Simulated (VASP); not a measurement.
# InSi15C16 (a cell with a defect) in VASP: single point with PBE

Aim: the single point of InSi15C16 (a cell with a defect) with PBE.

Program: VASP 6.6.1. These are calculated values, not measurements. Logs are shortened: lines on timing, memory, paths and dates and some standing lists are left out, and cuts for length are marked.

### Step 1. The cell of the first run

The cell holds a defect, 32 atoms: a = 6.188 Å, b = 6.188 Å, c = 10.129 Å, α = 90.00°, β = 90.00°, γ = 120.00°.

### Step 2. Single point, PBE, collinear spin

File INCAR:

```
SYSTEM = InSi15C16
ALGO = Normal
EDIFF = 1E-6
ENCUT = 520
GGA = PE
GGA_COMPAT = .FALSE.
ISIF = 2
ISMEAR = -1
ISPIN = 2
LASPH = .TRUE.
LCHARG = .FALSE.
LORBIT = 11
LREAL = Auto
LWAVE = .FALSE.
MAGMOM = 0 0 0 0 0.01 0 0 0 0.01 0 0 0 0.01 0 0 0.05 0.03 0.04 0.31 0.02 0.03 0 0.35 0.03 0.03 0.01 0.03 0 0.1 0.01 0.28 0.03
NBANDS = 94
NELECT = 136.0
NELM = 200
NUPDOWN = 2.0
PREC = Accurate
SIGMA = 0.01
```

File KPOINTS:

```
k-points
0
G
  1 1 1
  0 0 0
```

File POSCAR:

```
InSi15C16
1.0
    6.1879230256      0.0000000581      0.0000000000
   -3.0939615631      5.3588985078      0.0000000000
    0.0000000000      0.0000000000     10.1287833594
Si In C
15 1 16
Direct
    0.3370569865      0.1663319564      0.9369052056
    0.0029025062     -0.0016329033      0.6925987052
   -0.0048786339     -0.0030307881      0.1830227226
    0.3384598961      0.6683624046      0.9376525314
    0.1695482162      0.8388897105      0.4365233786
    0.0045034238      0.5019909326      0.6934776444
   -0.0042588190      0.5061664438      0.1859087112
    0.8351117840      0.1657106511      0.9376935367
    0.6632062373      0.3346004495      0.4371507011
    0.5031608747      0.0004014738      0.6879099507
    0.4996007438      0.0026128151      0.1866208164
    0.8383198667      0.6677780164      0.9392069527
    0.6647601178      0.8344455438      0.4370484941
    0.5096908441      0.5033633306      0.6915246748
    0.5052486775      0.5060943723      0.1837428965
    0.1712405238      0.3327813342      0.4373038759
    0.3389373875      0.1670475173      0.7500910635
    0.1634568226      0.3354923694      0.2256868747
   -0.0232774425     -0.0370059435      0.5084967752
    0.0020609473     -0.0004684166     -0.0019680845
    0.3399979322      0.6674839727      0.7504788640
    0.1654276437      0.8381842971      0.2497529971
   -0.0182580446      0.5202108427      0.5099951216
    0.0033164591      0.5003207002     -0.0006904738
    0.8371152399      0.1656227807      0.7503575693
    0.6642518567      0.3366347839      0.2501791093
    0.5006582247      0.0030247038      0.5011357383
    0.5023187934      0.0009067315      0.0006478166
    0.8399204167      0.6660197981      0.7558884724
    0.6646363463      0.8364213949      0.2493274937
    0.5359583139      0.5247801674      0.5092391571
    0.5043660819      0.5012075474     -0.0019819135
```

Potentials or basis: VASP PAW PBE potentials, release 64 (Si, In_d, C).

Launch:

```bash
cat potpaw_PBE.64/Si/POTCAR potpaw_PBE.64/In_d/POTCAR potpaw_PBE.64/C/POTCAR > POTCAR
mpirun -np 1 vasp_gam > vasp.out
```

OUTCAR:

```text
SYSTEM = InSi15C16
   EDIFF = 1E-6
   ENCUT = 520
   GGA = PE
   ISIF = 2
   ISMEAR = -1
   ISPIN = 2
   LASPH = .TRUE.
   LORBIT = 11
   LREAL = Auto
   NELECT = 136.0
   NELM = 200
   NUPDOWN = 2.0
   PREC = Accurate

 ion  position               nearest neighbor table
   1  0.337  0.166  0.937-  28 1.89  17 1.89  32 1.90  20 1.90   2 3.05  14 3.07  11 3.07   8 3.08
                            12 3.09   4 3.09  10 3.09  15 3.09   3 3.09   4 3.10  12 3.10   8 3.10
   2  0.003  0.998  0.693-  19 1.88  25 1.88  17 1.89  29 1.89   1 3.05  14 3.06  12 3.06   8 3.06
                             6 3.08  10 3.09  10 3.10   6 3.11   5 3.13  14 3.13  16 3.15
   3  0.995  0.997  0.183-  18 1.86  20 1.87  22 1.89  30 1.89  15 3.03  12 3.04   7 3.04   8 3.05
                            11 3.08   1 3.09  11 3.10  13 3.12   5 3.13  16 3.14
   4  0.338  0.668  0.938-  32 1.89  28 1.89  21 1.90  24 1.90   6 3.05  15 3.05   8 3.08  14 3.08
                             1 3.09  10 3.09  12 3.09  11 3.09  12 3.09   1 3.10   8 3.11   7 3.11
   5  0.170  0.839  0.437-  19 1.86  23 1.87  27 1.89  22 1.89  16 3.05   9 3.06  13 3.08  11 3.09
                             7 3.10  13 3.11  10 3.11   3 3.13   9 3.13   2 3.13  16 3.14
   6  0.005  0.502  0.693-  29 1.87  23 1.87  21 1.89  25 1.89   4 3.05  12 3.06   8 3.06  14 3.07
                             2 3.08  10 3.09  10 3.10   2 3.11  14 3.12  16 3.16
   7  0.996  0.506  0.186-  18 1.86  24 1.89  26 1.89  22 1.89  12 3.03  15 3.03   3 3.04  11 3.09
                            11 3.10   5 3.10   9 3.11   8 3.11   4 3.11  16 3.16
   8  0.835  0.166  0.938-  20 1.89  28 1.89  25 1.90  24 1.90   3 3.05   6 3.06   2 3.06   4 3.08
                             1 3.08  12 3.09  10 3.09  11 3.10  12 3.10   1 3.10   7 3.11   4 3.11
   9  0.663  0.335  0.437-  31 1.86  23 1.87  27 1.89  26 1.89  16 3.04   5 3.06  13 3.09  11 3.10
[... 17 lines left out ...]
  19  0.977  0.963  0.508-  13 1.83   5 1.86   2 1.88  16 2.11
  20  0.002  1.000  0.998-   3 1.87  12 1.88   8 1.89   1 1.90
  21  0.340  0.667  0.750-  14 1.89   6 1.89  10 1.89   4 1.90
  22  0.165  0.838  0.250-   3 1.89   5 1.89   7 1.89  11 1.90
[... 8 lines left out ...]
  31  0.536  0.525  0.509-  13 1.82  14 1.85   9 1.86  16 2.09
  32  0.504  0.501  0.998-  15 1.88  12 1.89   4 1.89   1 1.90

  LATTYP: Found a hexagonal cell.
 ALAT       =     6.1879230256
 C/A-ratio  =     1.6368631797

  Lattice vectors:

 A1 = (   6.1879230256,   0.0000000581,   0.0000000000)
 A2 = (  -3.0939615631,   5.3588985078,   0.0000000000)
 A3 = (   0.0000000000,   0.0000000000,  10.1287833594)

Analysis of symmetry for initial positions (statically):
=====================================================================
 Subroutine PRICEL returns:
 Original cell was already a primitive cell.

 Routine SETGRP: Setting up the symmetry group for a
 hexagonal supercell.

 Subroutine GETGRP returns: Found  1 space group operations
 (whereof  1 operations were pure point group operations)
 out of a pool of 24 trial point group operations.

The static configuration has the point symmetry C_1 .

Analysis of symmetry for dynamics (positions and initial velocities):
=====================================================================
 Subroutine PRICEL returns:
 Original cell was already a primitive cell.

 Routine SETGRP: Setting up the symmetry group for a
 hexagonal supercell.

 Subroutine GETGRP returns: Found  1 space group operations
 (whereof  1 operations were pure point group operations)
 out of a pool of 24 trial point group operations.

The dynamic configuration has the point symmetry C_1 .

Analysis of structural, dynamic, and magnetic symmetry:
=====================================================================
 Subroutine PRICEL returns:
 Original cell was already a primitive cell.

 Routine SETGRP: Setting up the symmetry group for a
 hexagonal supercell.

 Subroutine GETGRP returns: Found  1 space group operations
 (whereof  1 operations were pure point group operations)
 out of a pool of 24 trial point group operations.

The overall configuration has the point symmetry C_1 .

 Subroutine INISYM returns: Found  1 space group operations
 (whereof  1 operations are pure point group operations),
 and found     1 'primitive' translations

----------------------------------------------------------------------------------------

                                     Primitive cell

[... 114 lines left out ...]
   NGX,Y,Z   is equivalent  to a cutoff of  12.90, 12.90, 13.13 a.u.
   NGXF,Y,Z  is equivalent  to a cutoff of  25.79, 25.79, 26.26 a.u.
 SYSTEM =  InSi15C16
   PREC   = accura    normal or accurate (medium, high low for compatibility)
   ISTART =      0    job   : 0-new  1-cont  2-samecut
   ICHARG =      2    charge: 1-file 2-atom 10-const
   ISPIN  =      2    spin polarized calculation?
   LNONCOLLINEAR =      F non collinear calculations
   LSORBIT =      F    spin-orbit coupling
   LASPH  =      T    aspherical Exc in radial PAW
   ENCUT  =  520.0 eV  38.22 Ry    6.18 a.u.  11.51 11.51 18.83*2*pi/ulx,y,z
   NELM   =    200;   NELMIN=  2; NELMDL= -5     # of ELM steps
   EDIFF  = 0.1E-05   stopping-criterion for ELM
   LREAL  =      T    real-space projection
   EDIFFG = 0.1E-04   stopping-criterion for IOM
   NSW    =      0    number of steps for IOM
   IBRION =     -1    ionic relax: 0-MD 1-quasi-New 2-CG
   NFREE  =      0    steps in history (QN), initial steepest desc. (CG)
   ISIF   =      2    stress and relaxation
   ISYM   =      2    0-nonsym 1-usesym 2-fastsym
   POTIM  = 0.5000    time-step for ionic-motion
   TEBEG  =    0.0;   TEEND  =   0.0 temperature during run
   PSTRESS=    0.0 pullay stress
   NELECT =     136.0000    total number of electrons
   NUPDOWN=       2.0000    fix difference up-down
   EMIN   =  10.00;   EMAX   =-10.00  energy-range for DOS
   EFERMI =   0.00;   METHOD = LEGACY
   ISMEAR =    -1;   SIGMA  =   0.01  broadening in eV -4-tet -1-fermi 0-gaus
   EFERMI_NEDOS =   21; number of points for ismear=-14 and -15
   IALGO  =     38    algorithm
   IMIX   =      4    mixing-type and parameters
     AMIX     =   0.40;   BMIX     =  1.00
     AMIX_MAG =   1.60;   BMIX_MAG =  1.00
  volume/ion in A,a.u.               =      10.50        70.83
  Fermi-wavevector in a.u.,A,eV,Ry     =   1.211142  2.288727 19.957924  1.466866
  Thomas-Fermi vector in A             =   2.346667
   LORBIT       =     11    0 simple, 1 ext, 2 COOP (PROOUT), +10 PAW based schemes
   GGA     = PE    functional components
   LHFCALC =     F    Hartree Fock is set to
   AEXX    =    0.0000 exact exchange contribution
   IVDW    =     0    specifies the selected vdW correction
   LEPSILON=     F    determine dielectric tensor
   LRPA    =     F    only Hartree local field effects (RPA)
 spin polarized calculation
  energy-cutoff  :      520.00
  volume of cell :      335.88
 maximum number of plane-waves:      4519
 NGX is ok and might be reduce to    48
   NGX = 23   NGY = 23   NGZ = 37

 number of electron     136.0000001 magnetization       2.0000143

 Free energy of the ion-electron system (eV)
  ---------------------------------------------------
  ext. energy  EPLUGINS =         0.00000000
  ---------------------------------------------------
  free energy    TOTEN  =      -223.34323961 eV

  energy without entropy =     -223.34323153  energy(sigma->0) =     -223.34323557

 E-fermi :   8.7969     XC(G=0): -11.2941

 val. band max:        8.6945779683   @ k =   0.0000   0.0000   0.0000
 cond. band min:       8.8992209789   @ k =   0.0000   0.0000   0.0000
 fundamental gap:      0.2046430107
 Fermi energy:         8.8756057698

 spin component 1

 k-point     1 :       0.0000    0.0000    0.0000
  band No.  band energies     occupation
      1      -7.1222      1.00000
      2      -6.5451      1.00000
      3      -6.5207      1.00000
      4      -6.4153      1.00000
      5      -5.9875      1.00000
      6      -5.9793      1.00000
[... 72 lines left out ...]
     79      13.0480      0.00000
     80      13.0760      0.00000
 Fermi energy:         8.7968994657

 spin component 2

 k-point     1 :       0.0000    0.0000    0.0000
  band No.  band energies     occupation
      1      -6.9843      1.00000
      2      -6.4140      1.00000
      3      -6.3849      1.00000
      4      -6.3362      1.00000
      5      -5.9531      1.00000
      6      -5.9468      1.00000
[... 72 lines left out ...]
     79      13.1009      0.00000
     80      13.1258      0.00000
 [bands above 80 left out]

------------------------ aborting loop because EDIFF is reached ----------------------------------------

  FORCE on cell =-STRESS in cart. coord.  units (eV):
  Direction    XX          YY          ZZ          XY          YZ          ZX
  --------------------------------------------------------------------------------------
  -------------------------------------------------------------------------------------
  Total       14.7926526     14.8455000     -5.0010952     -0.2507884      0.2393038      1.2195747
  in kB       70.5633061     70.8153969    -23.8560197     -1.1963004      1.1415171      5.8175653
  external PRESSURE =      39.1742278 kB  Pullay stress =       0.0000000 kB

 VOLUME and BASIS-vectors are now :
 -----------------------------------------------------------------------------
  energy-cutoff  :      520.00
  volume of cell :      335.88
      direct lattice vectors                 reciprocal lattice vectors
     6.187923026  0.000000058  0.000000000     0.161605112  0.093302757  0.000000000
    -3.093961563  5.358898508  0.000000000    -0.000000002  0.186605511  0.000000000
     0.000000000  0.000000000 10.128783359     0.000000000  0.000000000  0.098728541

 POSITION                                       TOTAL-FORCE (eV/Angst)
 -----------------------------------------------------------------------------------
      1.57106      0.89136      9.48971        -0.127581      0.154902      0.719974
     -3.07095      5.35015      7.01518        -0.026103     -0.357719      0.534515
      3.07315      5.34266      1.85380         0.109520      0.878027      0.147049
      0.02648      3.58169      9.49728        -0.149779     -0.147502      0.663321
     -1.54634      4.49552      4.42145         0.248951     -0.118313     -0.439550
     -1.52527      2.69012      7.02408        -0.179639     -0.001583      0.427323
[... 24 lines left out ...]
      1.69282      2.81224      5.15797         0.803065     -0.376196      0.993288
      1.57026      2.68592     10.10871         0.179390      0.111041     -0.255672
 -----------------------------------------------------------------------------------
    total drift:                               -0.031663     -0.043642      0.014818

  FREE ENERGIE OF THE ION-ELECTRON SYSTEM (eV)
  ---------------------------------------------------
  free  energy   TOTEN  =      -223.3432396115 eV

  energy  without entropy=     -223.3432315259  energy(sigma->0) =     -223.34323557

 total charge

# of ion       s       p       d       tot
------------------------------------------
    1        0.666   0.977   0.000   1.643
    2        0.664   0.985   0.000   1.649
    3        0.664   0.985   0.000   1.649
    4        0.666   0.977   0.000   1.643
    5        0.682   0.986   0.000   1.668
    6        0.664   0.989   0.000   1.653
[... 24 lines left out ...]
   31        0.823   1.744   0.000   2.567
   32        0.784   1.784   0.000   2.568
--------------------------------------------------
tot         23.539  44.080   9.948  77.567

 magnetization (x)

# of ion       s       p       d       tot
------------------------------------------
    1       -0.001  -0.002   0.000  -0.002
    2       -0.003  -0.007   0.000  -0.009
    3        0.000   0.000   0.000   0.001
    4       -0.001  -0.002   0.000  -0.002
    5       -0.003  -0.005   0.000  -0.008
    6       -0.003  -0.007   0.000  -0.010
[... 24 lines left out ...]
   31        0.018   0.225   0.000   0.243
   32        0.002   0.025   0.000   0.027
--------------------------------------------------
tot          0.046   1.113   0.040   1.199
```

Wall time 3.3 min (1 thread of Intel Xeon 8481C, shared host); peak memory 0.56 GiB.

What came out:

| Item | Value |
| --- | --- |
| Free energy | -223.3432 eV |
| Largest force | 1.751 eV/Å |
| Net moment | 2.00 μB per cell |
| Site moments | Si -0.00, -0.01, +0.00 (each value once); In +0.17; C +0.02, +0.04, +0.27, +0.00, +0.29, +0.01, +0.08, +0.24, +0.03 (each value once) μB |
| Valence electrons inside the program's atomic spheres | Si 1.64, 1.65, 1.67, 1.68, 1.69 (each value once); In 11.79; C 2.56, 2.54, 2.55, 2.58, 2.52, 2.57, 2.59 (each value once) |

Forces on the atoms (eV/Å):
```
Si  -0.128  0.155  0.720
Si  -0.026 -0.358  0.535
Si   0.110  0.878  0.147
Si  -0.150 -0.148  0.663
Si   0.249 -0.118 -0.440
Si  -0.180 -0.002  0.427
Si   0.816 -0.424 -0.263
Si   0.052  0.222  0.619
Si   0.387 -0.290 -0.469
Si   0.178 -0.015  0.674
Si  -0.137  0.065  0.325
Si   0.079 -0.144  0.055
Si  -0.703  0.726 -0.809
Si   0.108  0.124  0.832
Si  -0.785 -0.484 -0.012
In  -0.680  0.160 -1.605
C   -0.273  0.120 -0.791
C    0.211 -0.004 -0.334
C    0.644 -0.394  1.076
C   -0.008 -0.248 -0.357
C   -0.175 -0.009 -0.642
C    0.155 -0.119  0.123
C   -0.223  0.220  0.662
C   -0.378  0.238 -0.346
C   -0.106  0.161 -0.600
C    0.123 -0.030  0.112
C   -0.113 -0.018 -0.731
C    0.027 -0.017 -0.423
C   -0.252  0.161  0.008
C    0.193 -0.144  0.107
C    0.803 -0.376  0.993
C    0.179  0.111 -0.256
```

Caveat: the k points lie up to 1.17 Å⁻¹ apart, too coarse for converged energies, forces and pressures; the cell carries a net charge on a neutralising background, which shifts energy and pressure; the cell is charged against a uniform background, so pressure and absolute levels hang on convention; spin-orbit coupling is left out, which moves the levels of the heavy elements; the total moment is fixed, so each spin has its own Fermi level and the state may be an excited one.
